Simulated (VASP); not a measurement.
# MgPd (Pm-3m) in VASP: a series of runs, part 2 of 2

VASP 6.6.1.

## Step 3: Relaxation of the atoms, r2SCAN

This run uses another cell than the first one, of 15.11 Å³/atom.

POSCAR

```
MgPd
1.0
    3.1149602500      0.0000000000      0.0000000000
    0.0000000000      3.1149602500      0.0000000000
    0.0000000000      0.0000000000      3.1149602500
Mg Pd
1 1
Direct
    0.0000000000      0.0000000000      0.0000000000
    0.5000000000      0.5000000000      0.5000000000
```

INCAR.step1

```
SYSTEM = MgPd
  ALGO = Normal
  EDIFF = 1E-4
  ENCUT = 520
  GGA = PE
  ISMEAR = -1
  LASPH = .True.
  LCHARG = .False.
  LREAL = .False.
  LWAVE = .True.
  NELM = 100
  PREC = Accurate
  SIGMA = 0.1
```

INCAR.step2

```
SYSTEM = MgPd
  ALGO = Normal
  EDIFF = 1E-6
  EDIFFG = -0.01
  ENCUT = 520
  IBRION = 2
  ISIF = 2
  ISMEAR = -1
  ISTART = 1
  LASPH = .True.
  LCHARG = .False.
  LMIXTAU = .True.
  LREAL = .False.
  LWAVE = .False.
  METAGGA = R2SCAN
  NELM = 100
  NSW = 50
  PREC = Accurate
  SIGMA = 0.1
```

KPOINTS

```
k-points
0
Gamma
  11 11 11
  0 0 0
```

Potentials or basis: VASP PAW PBE potentials, release 64 (Mg, Pd).

On the command line:

```bash
> cat potpaw_PBE.64/Mg/POTCAR potpaw_PBE.64/Pd/POTCAR > POTCAR
> cp INCAR.step1 INCAR
> mpirun -np 1 vasp_std > vasp.out
> cp INCAR.step2 INCAR
> mpirun -np 1 vasp_std > vasp.out
```

OUTCAR:

```text
SYSTEM = MgPd
   EDIFF = 1E-6
   EDIFFG = -0.01
   ENCUT = 520
   IBRION = 2
   ISIF = 2
   ISMEAR = -1
   ISTART = 1
   LASPH = .True.
   LREAL = .False.
   METAGGA = R2SCAN
   NELM = 100
   NSW = 50
   PREC = Accurate

 ion  position               nearest neighbor table
   1  0.000  0.000  0.000-   2 2.70   2 2.70   2 2.70   2 2.70   2 2.70   2 2.70   2 2.70   2 2.70

   2  0.500  0.500  0.500-   1 2.70   1 2.70   1 2.70   1 2.70   1 2.70   1 2.70   1 2.70   1 2.70

  LATTYP: Found a simple cubic cell.
 ALAT       =     3.1149602500

  Lattice vectors:

 A1 = (   3.1149602500,   0.0000000000,   0.0000000000)
 A2 = (   0.0000000000,   3.1149602500,   0.0000000000)
 A3 = (   0.0000000000,   0.0000000000,   3.1149602500)

Analysis of symmetry for initial positions (statically):
=====================================================================
 Subroutine PRICEL returns:
 Original cell was already a primitive cell.

 Routine SETGRP: Setting up the symmetry group for a
 simple cubic supercell.

 Subroutine GETGRP returns: Found 48 space group operations
 (whereof 48 operations were pure point group operations)
 out of a pool of 48 trial point group operations.

The static configuration has the point symmetry O_h .

Analysis of symmetry for dynamics (positions and initial velocities):
=====================================================================
 Subroutine PRICEL returns:
 Original cell was already a primitive cell.

 Routine SETGRP: Setting up the symmetry group for a
 simple cubic supercell.

 Subroutine GETGRP returns: Found 48 space group operations
 (whereof 48 operations were pure point group operations)
 out of a pool of 48 trial point group operations.

The dynamic configuration has the point symmetry O_h .

 Subroutine INISYM returns: Found 48 space group operations
 (whereof 48 operations are pure point group operations),
 and found     1 'primitive' translations

----------------------------------------------------------------------------------------

                                     Primitive cell

  volume of cell :      30.2244

  direct lattice vectors                    reciprocal lattice vectors
     3.114960250  0.000000000  0.000000000     0.321031384  0.000000000  0.000000000
     0.000000000  3.114960250  0.000000000     0.000000000  0.321031384  0.000000000
     0.000000000  0.000000000  3.114960250     0.000000000  0.000000000  0.321031384

  length of vectors
     3.114960250  3.114960250  3.114960250     0.321031384  0.321031384  0.321031384

  position of ions in fractional coordinates (direct lattice)
     0.000000000  0.000000000  0.000000000
     0.500000000  0.500000000  0.500000000

  ion indices of the primitive-cell ions
   primitive index   ion index
                 1           1
                 2           2

----------------------------------------------------------------------------------------

 KPOINTS: k-points

Automatic generation of k-mesh.
 Grid dimensions read from file:
 generate k-points for:   11   11   11

[... 23 lines left out ...]
  0.272727  0.000000  0.000000      6.000000
  0.363636  0.000000  0.000000      6.000000
  0.454545  0.000000  0.000000      6.000000
[... 16 lines left out ...]
  0.181818  0.090909  0.090909     24.000000
  0.272727  0.090909  0.090909     24.000000
 [... further k-points ...]
   k-points           NKPTS =     56   k-points in BZ     NKDIM =     56   number of bands    NBANDS=     10
   number of dos      NEDOS =    301   number of ions     NIONS =      2
   total plane-waves  NPLWV =  13824
   dimension x,y,z NGX =    24 NGY =   24 NGZ =   24
   dimension x,y,z NGXF=    48 NGYF=   48 NGZF=   48
   ions per type =               1   1
   NGX,Y,Z   is equivalent  to a cutoff of  12.81, 12.81, 12.81 a.u.
   NGXF,Y,Z  is equivalent  to a cutoff of  25.62, 25.62, 25.62 a.u.
 SYSTEM =  MgPd
   PREC   = accura    normal or accurate (medium, high low for compatibility)
   ISTART =      1    job   : 0-new  1-cont  2-samecut
   ICHARG =      0    charge: 1-file 2-atom 10-const
   ISPIN  =      1    spin polarized calculation?
   LNONCOLLINEAR =      F non collinear calculations
   LSORBIT =      F    spin-orbit coupling
   LASPH  =      T    aspherical Exc in radial PAW
   ENCUT  =  520.0 eV  38.22 Ry    6.18 a.u.   5.79  5.79  5.79*2*pi/ulx,y,z
   NELM   =    100;   NELMIN=  2; NELMDL=  0     # of ELM steps
   EDIFF  = 0.1E-05   stopping-criterion for ELM
   LREAL  =      F    real-space projection
   EDIFFG = -.1E-01   stopping-criterion for IOM
   NSW    =     50    number of steps for IOM
   IBRION =      2    ionic relax: 0-MD 1-quasi-New 2-CG
   NFREE  =      1    steps in history (QN), initial steepest desc. (CG)
   ISIF   =      2    stress and relaxation
   ISYM   =      2    0-nonsym 1-usesym 2-fastsym
   POTIM  = 0.5000    time-step for ionic-motion
   TEBEG  =    0.0;   TEEND  =   0.0 temperature during run
   PSTRESS=    0.0 pullay stress
   NELECT =      12.0000    total number of electrons
   NUPDOWN=      -1.0000    fix difference up-down
   EMIN   =  10.00;   EMAX   =-10.00  energy-range for DOS
   EFERMI =   0.00;   METHOD = LEGACY
   ISMEAR =    -1;   SIGMA  =   0.10  broadening in eV -4-tet -1-fermi 0-gaus
   EFERMI_NEDOS =   21; number of points for ismear=-14 and -15
   IALGO  =     38    algorithm
   IMIX   =      4    mixing-type and parameters
     AMIX     =   0.40;   BMIX     =  1.00
     AMIX_MAG =   1.60;   BMIX_MAG =  1.00
  volume/ion in A,a.u.               =      15.11       101.98
  Fermi-wavevector in a.u.,A,eV,Ry     =   1.203232  2.273779 19.698072  1.447767
  Thomas-Fermi vector in A             =   2.338991
   LORBIT       =      0    0 simple, 1 ext, 2 COOP (PROOUT), +10 PAW based schemes
   METAGGA = R2SCAN    functional components
   LHFCALC =     F    Hartree Fock is set to
   AEXX    =    0.0000 exact exchange contribution
   IVDW    =     0    specifies the selected vdW correction
   LEPSILON=     F    determine dielectric tensor
   LRPA    =     F    only Hartree local field effects (RPA)
 conjugate gradient relaxation of ions
 non-spin polarized calculation
  energy-cutoff  :      520.00
  volume of cell :       30.22
 maximum number of plane-waves:       837
 NGX is ok and might be reduce to    24
   NGX = 11   NGY = 11   NGZ = 11

 number of electron      12.0000007 magnetization

 Free energy of the ion-electron system (eV)
  ---------------------------------------------------
  ext. energy  EPLUGINS =         0.00000000
  ---------------------------------------------------
  free energy    TOTEN  =       -28.55432826 eV

  energy without entropy =      -28.52326633  energy(sigma->0) =      -28.53879729

 E-fermi :   7.2656     XC(G=0): -12.3006

 val. band max:        7.2375861986   @ k =   0.4545   0.1818   0.0909
 cond. band min:       7.2910023828   @ k =   0.4545   0.2727   0.0000
 fundamental gap:      0.0534161842
 Fermi energy:         7.2656002966

 k-point     1 :       0.0000    0.0000    0.0000
  band No.  band energies     occupation
      1      -1.0730      2.00000
      2       2.6934      2.00000
      3       2.6934      2.00000
      4       4.9005      2.00000
      5       4.9005      2.00000
      6       4.9005      2.00000
      7      14.9205      0.00000
      8      14.9205      0.00000
      9      14.9205      0.00000
     10      17.6406      0.00000
[... 287 lines left out ...]
 k-point    24 :       0.2727    0.0909    0.0909
  band No.  band energies     occupation
      1       0.4489      2.00000
      2       3.0385      2.00000
      3       3.2373      2.00000
      4       4.2877      2.00000
      5       4.3704      2.00000
      6       4.8087      2.00000
      7      10.0214      0.00000
      8      14.8698      0.00000
      9      15.6425      0.00000
     10      18.3860      0.00000

 [... further k-points ...]

------------------------ aborting loop because EDIFF is reached ----------------------------------------

  FORCE on cell =-STRESS in cart. coord.  units (eV):
  Direction    XX          YY          ZZ          XY          YZ          ZX
  --------------------------------------------------------------------------------------
  -------------------------------------------------------------------------------------
  Total        0.7911830      0.7911830      0.7911830      0.0000000      0.0000000      0.0000000
  in kB       41.9401541     41.9401541     41.9401541      0.0000000      0.0000000      0.0000000
  external PRESSURE =      41.9401541 kB  Pullay stress =       0.0000000 kB

 VOLUME and BASIS-vectors are now :
 -----------------------------------------------------------------------------
  energy-cutoff  :      520.00
  volume of cell :       30.22
      direct lattice vectors                 reciprocal lattice vectors
     3.114960250  0.000000000  0.000000000     0.321031384  0.000000000  0.000000000
     0.000000000  3.114960250  0.000000000     0.000000000  0.321031384  0.000000000
     0.000000000  0.000000000  3.114960250     0.000000000  0.000000000  0.321031384

 POSITION                                       TOTAL-FORCE (eV/Angst)
 -----------------------------------------------------------------------------------
      0.00000      0.00000      0.00000         0.000000      0.000000      0.000000
      1.55748      1.55748      1.55748         0.000000      0.000000      0.000000
 -----------------------------------------------------------------------------------
    total drift:                                0.000000     -0.000000     -0.000000

  FREE ENERGIE OF THE ION-ELECTRON SYSTEM (eV)
  ---------------------------------------------------
  free  energy   TOTEN  =       -28.5543282553 eV

  energy  without entropy=      -28.5232663277  energy(sigma->0) =      -28.53879729

 reached required accuracy - stopping structural energy minimisation
```

It took 41 s on 1 thread of Intel Xeon 8259CL, shared host; peak memory 0.16 GiB.

Results:

- Free energy: -28.5543 eV
- Pressure after relaxing: 4.2 GPa
- Band gap on the k mesh: zero (bands 6 and 7 overlap by 2.91 eV)

Final structure:
```
Mg Pd
1.0
     3.11496    0.00000    0.00000
     0.00000    3.11496    0.00000
     0.00000    0.00000    3.11496
Mg Pd
1 1
Direct
  0.00000 0.00000 0.00000
  0.50000 0.50000 0.50000
```

Caveat: the relaxation stopped at its first step, so nothing moved; the PAW data sets were made with another functional, which shifts forces and pressure a little.
